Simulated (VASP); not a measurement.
# BaCo2As2: cell size and functional

Aim: relax BaCo2As2 at several levels of theory and compare the cells. The starting structure is a computed structure from the Materials Project. The first relaxation on each setting starts from this cell expanded by 3 % in volume.

Main program and level: VASP 6.6.1; Kohn-Sham DFT with plane waves and PAW; PBEsol, LDA, PBE and PBEsol + D3(BJ).

## Step 1: Starting point

The structure is tetragonal, space group I4/mmm (No. 139). The conventional cell has a = 4.002 Å, b = 4.002 Å, c = 12.391 Å, α = 90.00°, β = 90.00°, γ = 90.00°. Nearest to Ba lie 8 As at 3.43 Å and 8 Co at 3.69 Å. As has 4 Co at 2.31 Å and 4 Ba at 3.43 Å nearest. Nearest to Co lie 4 As at 2.31 Å and 4 Co at 2.83 Å and 4 Ba at 3.69 Å. Farther neighbours are not listed.

## Step 2: Relaxation with PBEsol

PBEsol restores the gradient expansion of exchange and is tuned for the cells of solids. This run starts from the cell of an earlier relaxation, which isn't shown; the restart sets up the plane waves anew.

File INCAR:

```
SYSTEM = BaCo2As2
PREC = Accurate
ENCUT = 450
EDIFF = 1E-06
NELM = 100
ISMEAR = 1
SIGMA = 0.15
LREAL = .FALSE.
ALGO = Normal
GGA = PS
NBANDS = 30
ISPIN = 2
MAGMOM = 0 0 0 2 2
LASPH = .TRUE.
LMAXMIX = 4
LORBIT = 11
LWAVE = .FALSE.
LCHARG = .FALSE.
KPAR = 8
IBRION = 2
NSW = 50
ISIF = 3
EDIFFG = -0.006
```

File POSCAR:

```
BaCo2As2
1.0
   -1.9471605976      1.9471605976      6.2672517017
    1.9471605976     -1.9471605976      6.2672517017
    1.9471605976      1.9471605976     -6.2672517017
Ba As Co
1 2 2
Direct
    0.0000000000      0.0000000000      0.0000000000
    0.3474857528      0.3474857528      0.0000000000
    0.6525142472      0.6525142472      0.0000000000
    0.2500000000      0.7500000000      0.5000000000
    0.7500000000      0.2500000000      0.5000000000
```

File KPOINTS:

```
Automatic mesh
0
Gamma
10 10 10
0 0 0
```

The projector-augmented-wave data sets are Ba_sv, As and Co (PBE family, release 64).

Command:

```sh
mpirun -np 8 vasp_std
```

Log:

```text
[banner, memory and clock lines left out]
running    8 mpi-ranks, on    1 nodes
 distrk:  each k-point on    1 cores,    8 groups
 distr:  one band on    1 cores,    1 groups

 POSCAR found type information on POSCAR BaAsCo
 POSCAR found :  3 types and       5 ions
|                                                                             |
|           W    W    AA    RRRRR   N    N  II  N    N   GGGG   !!!           |
|           W    W   A  A   R    R  NN   N  II  NN   N  G    G  !!!           |
|           W    W  A    A  R    R  N N  N  II  N N  N  G       !!!           |
|           W WW W  AAAAAA  RRRRR   N  N N  II  N  N N  G  GGG   !            |
|           WW  WW  A    A  R   R   N   NN  II  N   NN  G    G                |
|           W    W  A    A  R    R  N    N  II  N    N   GGGG   !!!           |
|                                                                             |
|     For optimal performance we recommend to set                             |
|       NCORE = 2 up to number-of-cores-per-socket                            |
|     NCORE specifies how many cores store one orbital (NPAR=cpu/NCORE).      |
|     This setting can greatly improve the performance of VASP for DFT.       |
|     The default, NCORE=1 might be grossly inefficient on modern             |
|     multi-core architectures or massively parallel machines. Do your        |
|     Unfortunately you need to use the default for GW and RPA                |
|     calculations (for HF NCORE is supported but not extensively tested      |
|     yet).                                                                   |
|                                                                             |

|                                                                             |
|               ----> ADVICE to this user running VASP <----                  |
|                                                                             |
|     You enforced a specific xc type in the INCAR file but a different       |
|     [... a line on the potential file left out ...]
|     I HOPE YOU KNOW WHAT YOU ARE DOING!                                     |
|                                                                             |

 LDA part: xc-table for (Slater+PW92), standard interpolation
 POSCAR, INCAR and KPOINTS ok, starting setup
 FFT: planning ... GRIDC
 FFT: planning ... GRID_SOFT
 FFT: planning ... GRID
 WAVECAR not read
 entering main loop
       N       E                     dE             d eps       ncg     rms          rms(c)
DAV:   1     0.259392112066E+03    0.25939E+03   -0.14822E+04 12240   0.114E+03
DAV:   2    -0.121049822146E+02   -0.27150E+03   -0.25622E+03 12622   0.278E+02
DAV:   3    -0.336801328188E+02   -0.21575E+02   -0.20894E+02 15104   0.911E+01
DAV:   4    -0.344026046009E+02   -0.72247E+00   -0.71717E+00 16990   0.155E+01
DAV:   5    -0.344223671345E+02   -0.19763E-01   -0.19749E-01 15932   0.237E+00    0.212E+01
DAV:   6    -0.506093054794E+02   -0.16187E+02   -0.95689E+01 15346   0.127E+02    0.408E+01
DAV:   7    -0.313136367872E+02    0.19296E+02   -0.35874E+01 15336   0.898E+01    0.673E+00
DAV:   8    -0.310743161704E+02    0.23932E+00   -0.52428E+00 19022   0.184E+01    0.339E+00
DAV:   9    -0.310604691507E+02    0.13847E-01   -0.51117E-01 17146   0.586E+00    0.115E+00
DAV:  10    -0.310626226810E+02   -0.21535E-02   -0.51721E-02 15622   0.123E+00    0.564E-01
DAV:  11    -0.310619572298E+02    0.66545E-03   -0.43435E-03 16082   0.494E-01    0.369E-01
DAV:  12    -0.310618605155E+02    0.96714E-04   -0.11288E-03 14672   0.212E-01    0.184E-01
DAV:  13    -0.310618717764E+02   -0.11261E-04   -0.31001E-04 17422   0.158E-01    0.659E-02
DAV:  14    -0.310618779550E+02   -0.61785E-05   -0.44544E-05 16376   0.455E-02    0.311E-02
DAV:  15    -0.310618780690E+02   -0.11407E-06   -0.56014E-06 15618   0.147E-02
   1 F= -.31061878E+02 E0= -.31061948E+02  d E =-.310619E+02  mag=     0.8059
[... from here on, the cycles between the ionic steps are left out ...]
   2 F= -.31061725E+02 E0= -.31061784E+02  d E =0.152850E-03  mag=     0.8069
   3 F= -.31061853E+02 E0= -.31061917E+02  d E =0.255668E-04  mag=     0.8053
   4 F= -.31061870E+02 E0= -.31061936E+02  d E =0.842173E-05  mag=     0.8047
   5 F= -.31061874E+02 E0= -.31061941E+02  d E =0.395700E-05  mag=     0.8045
   6 F= -.31061876E+02 E0= -.31061944E+02  d E =0.218848E-05  mag=     0.8045
   7 F= -.31061877E+02 E0= -.31061945E+02  d E =0.154562E-05  mag=     0.8044
   8 F= -.31061878E+02 E0= -.31061950E+02  d E =0.749105E-08  mag=     0.8044
   9 F= -.31061877E+02 E0= -.31061944E+02  d E =0.100174E-05  mag=     0.8044
  10 F= -.31061877E+02 E0= -.31061947E+02  d E =0.109294E-05  mag=     0.8044
  11 F= -.31061877E+02 E0= -.31061945E+02  d E =0.128844E-05  mag=     0.8044
 curvature:  -0.00 expect dE=-0.284E-07 dE for cont linesearch -0.230E-07
 ZBRENT: interpolating
 opt :   0.0154  next Energy=   -31.061877 (dE= 0.128E-05)
 bond charge predicted
       N       E                     dE             d eps       ncg     rms          rms(c)
DAV:   1    -0.310618767955E+02   -0.19691E-07   -0.74804E-09  6204   0.108E-03    0.191E-04
DAV:   2    -0.310618768012E+02   -0.57216E-08   -0.80797E-09  6210   0.107E-03
  12 F= -.31061877E+02 E0= -.31061946E+02  d E =0.126781E-05  mag=     0.8044
 curvature:  -0.00 expect dE=-0.516E-08 dE for cont linesearch -0.316E-08
 trial: gam= 0.00000 g(F)=  0.146E-05 g(S)=  0.772E-05 ort =-0.266E-04 (trialstep = 0.803E+00)
 search vector abs. value=  0.918E-05
 reached required accuracy - stopping structural energy minimisation
```

The job ended after 12 min (8 MPI ranks of Intel Xeon Platinum 8259CL at 2.50GHz (Skylake/Cascade Lake), shared host; peak memory 5.5 GiB).

Lines that name or quote the potential files are left out of all logs, and their timing lines are given in words.

From OUTCAR (step 2):

```text
ion  position               nearest neighbor table
   1  0.000  0.000  0.000-   3 3.35   3 3.35   2 3.35   3 3.35   2 3.35   2 3.35   3 3.35   2 3.35
                             4 3.69   4 3.69   5 3.69   5 3.69   5 3.69   4 3.69   4 3.69   5 3.69
   2  0.347  0.347  0.000-   4 2.30   5 2.30   4 2.30   5 2.30   1 3.35   1 3.35   1 3.35   1 3.35

  LATTYP: Found a body centered tetragonal cell.
 ALAT       =     3.8943211952
 C/A-ratio  =     3.2186619375

 Subroutine GETGRP returns: Found 16 space group operations
 (whereof 16 operations were pure point group operations)

The static configuration has the point symmetry D_4h.

 Found    102 irreducible k-points:

   k-points           NKPTS =    102   k-points in BZ     NKDIM =    102   number of bands    NBANDS=     30

   dimension x,y,z NGX =    48 NGY =   48 NGZ =   48
   dimension x,y,z NGXF=    96 NGYF=   96 NGZF=   96

   ENCUT  =  450.0 eV  33.07 Ry    5.75 a.u.  11.84 11.84 11.84*2*pi/ulx,y,z

   NELECT =      38.0000    total number of electrons

 k-points in reciprocal lattice and weights: Automatic mesh
   0.00000000  0.00000000  0.00000000       0.001
   0.10000000 -0.00000000  0.00000000       0.008
   0.20000000 -0.00000000  0.00000000       0.008
   0.30000000  0.00000000  0.00000000       0.008
   0.40000000 -0.00000000  0.00000000       0.008
   0.50000000 -0.00000000  0.00000000       0.004
   0.10000000  0.10000000  0.00000000       0.008
   0.20000000  0.10000000  0.00000000       0.016
   0.30000000  0.10000000  0.00000000       0.016
[...]
-0.40000000 -0.40000000  0.40000000       0.002
   0.50000000  0.50000000  0.50000000       0.001

 average (electrostatic) potential at core
       1 -33.6903       2 -48.1983       3 -48.1983       4 -81.9937       5 -81.9937

 E-fermi :   6.2144

 spin component 1
 k-point     1 :       0.0000    0.0000    0.0000
  band No.  band energies     occupation
    ...
     15       4.7270      1.00000
     16       5.2062      1.00000
     17       5.4377      1.00000
     18       5.4377      1.00000
     19       5.6146      1.00000
     20       6.2945      0.11185
     21       8.5544     -0.00000
     22       8.5544     -0.00000
     23       8.7632     -0.00000
     24       9.4303      0.00000
    ...

 k-point     2 :       0.1000   -0.0000    0.0000
  band No.  band energies     occupation
    ...
     15       4.7336      1.00000
     16       5.1559      1.00000
     17       5.2714      1.00000
     18       5.3166      1.00000
     19       5.8115      1.00048
     20       6.3456     -0.00666
     21       8.1456     -0.00000
     22       8.3613     -0.00000
     23       8.5784     -0.00000
     24       9.7825      0.00000
    ...

 k-point     3 :       0.2000   -0.0000    0.0000
  band No.  band energies     occupation
    ...
     15       4.8294      1.00000
     16       5.0109      1.00000
     17       5.0336      1.00000
     18       5.1078      1.00000
     19       6.1440      0.85293
     20       6.2408      0.35362
     21       7.9516     -0.00000
     22       7.9809     -0.00000
     23       8.3850     -0.00000
     24       9.6544      0.00000
    ...

 k-point     4 :       0.3000    0.0000    0.0000
  band No.  band energies     occupation
    ...
     15       4.7651      1.00000
     16       4.7828      1.00000
     17       4.8397      1.00000
     18       5.0197      1.00000
     19       6.0490      1.03278
     20       6.5397     -0.00447
     21       7.5918     -0.00000
     22       7.6751     -0.00000
     23       8.6567     -0.00000
     24       9.6691      0.00000
    ...

 k-point     5 :       0.4000   -0.0000    0.0000
  band No.  band energies     occupation
    ...
     15       4.4657      1.00000
     16       4.5639      1.00000
     17       4.7625      1.00000
     18       4.9257      1.00000
     19       6.1925      0.62255
     20       6.7992     -0.00000
     21       7.2824     -0.00000
     22       7.5459     -0.00000
     23       8.4889     -0.00000
     24       9.4758      0.00000
    ...

 k-point     6 :       0.5000   -0.0000    0.0000
  band No.  band energies     occupation
    ...
     14       4.1696      1.00000
     15       4.4085      1.00000
     16       4.4532      1.00000
     17       4.7704      1.00000
     18       4.8207      1.00000
     19       6.4808     -0.01538
     20       6.8212     -0.00000
     21       6.9480     -0.00000
     22       7.6949     -0.00000
     23       8.3273     -0.00000
    ...

  Total       -0.0191815     -0.0191815     -0.0079956      0.0000000      0.0000000      0.0000000
  in kB       -0.3233247     -0.3233247     -0.1347750      0.0000000      0.0000000      0.0000000
  external PRESSURE =      -0.2604748 kB  Pullay stress =       0.0000000 kB

  energy-cutoff  :      450.00
  volume of cell :       95.05
      direct lattice vectors                 reciprocal lattice vectors
    -1.947177561  1.947177561  6.267324108     0.000000000  0.256781924  0.079778864
     1.947177561 -1.947177561  6.267324108     0.256781924  0.000000000  0.079778864
     1.947177561  1.947177561 -6.267324108     0.256781924  0.256781924  0.000000000

 POSITION                                       TOTAL-FORCE (eV/Angst)
 -----------------------------------------------------------------------------------
      0.00000      0.00000      0.00000         0.000000      0.000000      0.000000
      0.00000      0.00000      4.35561         0.000000      0.000000      0.003889
      0.00000      0.00000      8.17903        -0.000000     -0.000000     -0.003889
      1.94718     -0.00000      3.13366         0.000000      0.000000      0.000000
     -0.00000      1.94718      3.13366         0.000000      0.000000      0.000000
 -----------------------------------------------------------------------------------
    total drift:                                0.000000     -0.000000      0.000000

  FREE ENERGIE OF THE ION-ELECTRON SYSTEM (eV)
  ---------------------------------------------------
  free  energy   TOTEN  =       -31.0618768012 eV

  energy  without entropy=      -31.0620835573  energy(sigma->0) =      -31.06194572

 reached required accuracy - stopping structural energy minimisation

 total charge
# of ion       s       p       d       tot
------------------------------------------
    1        2.008   5.575   0.398   7.981
    2        1.213   1.580   0.084   2.878
    3        1.213   1.580   0.084   2.878
    4        0.428   0.500   7.471   8.399
    5        0.428   0.500   7.471   8.399
--------------------------------------------------
tot          5.290   9.735  15.508  30.534

 magnetization (x)
# of ion       s       p       d       tot
------------------------------------------
    1        0.002   0.000   0.014   0.016
    2        0.000  -0.001  -0.001  -0.002
    3        0.000  -0.001  -0.001  -0.002
    4        0.006  -0.001   0.380   0.385
    5        0.006  -0.001   0.380   0.385
--------------------------------------------------
tot          0.014  -0.004   0.771   0.781

[... 6 further parts left out ...]
```

CONTCAR:

```
BaCo2As2
   1.00000000000000
    -1.9471775613200892    1.9471775613200892    6.2673241083200208
     1.9471775613200892   -1.9471775613200892    6.2673241083200208
     1.9471775613200892    1.9471775613200892   -6.2673241083200208
  Ba              As              Co
     1     2     2
Direct
     0.0000000000000000    0.0000000000000000    0.0000000000000000
     0.3474859378410767    0.3474859378410767    0.0000000000000000
     0.6525140621589235    0.6525140621589235    0.0000000000000000
     0.2500000000000000    0.7500000000000000    0.5000000000000000
     0.7500000000000000    0.2500000000000000    0.5000000000000000
```

Logs of long relaxations may skip ionic steps without a mark.

The PAW data sets were made with PBE, which is usual practice but a small mismatch for other functionals. The run keeps the 16 symmetry operations of its start, so it cannot find a distortion of lower symmetry.

With PBEsol the relaxed cell holds 19.010 Å³ an atom, -4.21 % against the starting cell, with a = 3.894 Å and c = 12.535 Å.

## Step 3: Relaxation with LDA

LDA, the lowest rung, knows the local density alone. This run starts from the cell of an earlier relaxation, which isn't shown and was stopped at its time limit.

INCAR, as its differences from that of step 2:

```diff
@@ -9,3 +9,3 @@
 ALGO = Normal
-GGA = PS
+GGA = CA
 NBANDS = 30
```

File POSCAR:

```
BaCo2As2
1.0
   -1.9020467090      1.9020467090      6.3440322824
    1.9020467090     -1.9020467090      6.3440322824
    1.9020467090      1.9020467090     -6.3440322824
Ba As Co
1 2 2
Direct
    0.0000000000      0.0000000000      0.0000000000
    0.3487685212      0.3487685212      0.0000000000
    0.6512314788      0.6512314788      0.0000000000
    0.2500000000      0.7500000000      0.5000000000
    0.7500000000      0.2500000000      0.5000000000
```

KPOINTS is that of step 2.

Potentials, in the order of the species: Ba_sv, As and Co (LDA family, release 64).

Command:

```sh
mpirun -np 8 vasp_std
```

Log:

```text
[banner, memory and clock lines left out]
running    8 mpi-ranks, on    1 nodes
[...]
[... a notice as in an earlier step ...]

 LDA part: xc-table for (Slater(with rela. corr.)+CA(PZ))
 , standard interpolation
 POSCAR, INCAR and KPOINTS ok, starting setup
[...]
entering main loop
       N       E                     dE             d eps       ncg     rms          rms(c)
DAV:   1     0.262002957807E+03    0.26200E+03   -0.14948E+04 12240   0.116E+03
DAV:   2    -0.130712044433E+02   -0.27507E+03   -0.25956E+03 12668   0.282E+02
DAV:   3    -0.348364927160E+02   -0.21765E+02   -0.21080E+02 15086   0.929E+01
DAV:   4    -0.355880495515E+02   -0.75156E+00   -0.74616E+00 17290   0.158E+01
[...]
DAV:  21    -0.328029134369E+02   -0.13513E-05   -0.40117E-06  8986   0.180E-02    0.730E-03
DAV:  22    -0.328029156586E+02   -0.22217E-05   -0.59413E-05 15996   0.712E-02    0.395E-03
DAV:  23    -0.328029160157E+02   -0.35714E-06   -0.41589E-06 11236   0.107E-02
   1 F= -.32802916E+02 E0= -.32801411E+02  d E =-.328029E+02  mag=    -0.0016
[... from here on, the cycles between the ionic steps are left out ...]
   2 F= -.32802993E+02 E0= -.32801504E+02  d E =-.767995E-04  mag=    -0.0011
   3 F= -.32802731E+02 E0= -.32801276E+02  d E =0.184956E-03  mag=    -0.0004
   4 F= -.32802983E+02 E0= -.32801504E+02  d E =-.666814E-04  mag=    -0.0002
   5 F= -.32802991E+02 E0= -.32801510E+02  d E =-.754329E-04  mag=    -0.0002
   6 F= -.32802995E+02 E0= -.32801510E+02  d E =-.786738E-04  mag=    -0.0001
   7 F= -.32803037E+02 E0= -.32801555E+02  d E =-.422070E-04  mag=    -0.0001
   8 F= -.32803096E+02 E0= -.32801625E+02  d E =-.101556E-03  mag=    -0.0000
   9 F= -.32803098E+02 E0= -.32801628E+02  d E =-.103223E-03  mag=    -0.0000
  10 F= -.32803098E+02 E0= -.32801626E+02  d E =0.156809E-06  mag=    -0.0000
  11 F= -.32803098E+02 E0= -.32801627E+02  d E =-.549396E-06  mag=    -0.0000
  12 F= -.32803100E+02 E0= -.32801629E+02  d E =-.188217E-05  mag=    -0.0000
  13 F= -.32803100E+02 E0= -.32801630E+02  d E =-.236207E-05  mag=    -0.0000
[...]
reached required accuracy - stopping structural energy minimisation
```

Elapsed: 15 min, on 8 MPI ranks; peak memory 4.6 GiB.

Parts of OUTCAR (step 3):

```text
  Total        0.0022395      0.0022395     -0.0003221      0.0000000      0.0000000      0.0000000
  in kB        0.0391389      0.0391389     -0.0056285      0.0000000      0.0000000      0.0000000
  external PRESSURE =       0.0242164 kB  Pullay stress =       0.0000000 kB

 POSITION                                       TOTAL-FORCE (eV/Angst)
 -----------------------------------------------------------------------------------
      0.00000      0.00000      0.00000        -0.000000     -0.000000     -0.000000
      0.00000      0.00000      4.43854         0.000000      0.000000     -0.005519
      0.00000      0.00000      8.28137        -0.000000     -0.000000      0.005519
      1.89834     -0.00000      3.17998        -0.000000     -0.000000     -0.000000
     -0.00000      1.89834      3.17998        -0.000000     -0.000000     -0.000000
 -----------------------------------------------------------------------------------
    total drift:                                0.000000      0.000000      0.000000

  FREE ENERGIE OF THE ION-ELECTRON SYSTEM (eV)
  ---------------------------------------------------
  free  energy   TOTEN  =       -32.8031002748 eV

  energy  without entropy=      -32.7986884657  energy(sigma->0) =      -32.80162967

 magnetization (x)
# of ion       s       p       d       tot
------------------------------------------
    1       -0.000   0.000  -0.000  -0.000
    2       -0.000  -0.000   0.000  -0.000
    3       -0.000  -0.000   0.000  -0.000
    4       -0.000  -0.000  -0.000  -0.000
    5       -0.000  -0.000  -0.000  -0.000
--------------------------------------------------
tot         -0.000  -0.000  -0.000  -0.000

[... 2 parts as in an earlier step ...]

[... 2 further parts left out ...]
[key lines of the parts left out:]
E-fermi :   6.5827
```

With LDA the relaxed cell holds 18.336 Å³ an atom, -7.61 % against the starting cell, with a = 3.797 Å and c = 12.720 Å. That is -3.55 % from PBEsol.

(Continued in part 2 of 2.)

[Lines on the potential files, build, host, timing and source positions are cut from VASP's logs without a mark.]

[Logs are printed without paths, hosts, clocks, repeated set-up lines and the standing remarks that a program may print on its own settings, such as how far it seeks lower states.]

[Hosts, paths, dates, database ids (printed as entryN), source tags and the programs' standing remarks are cut or masked in the printed files.]
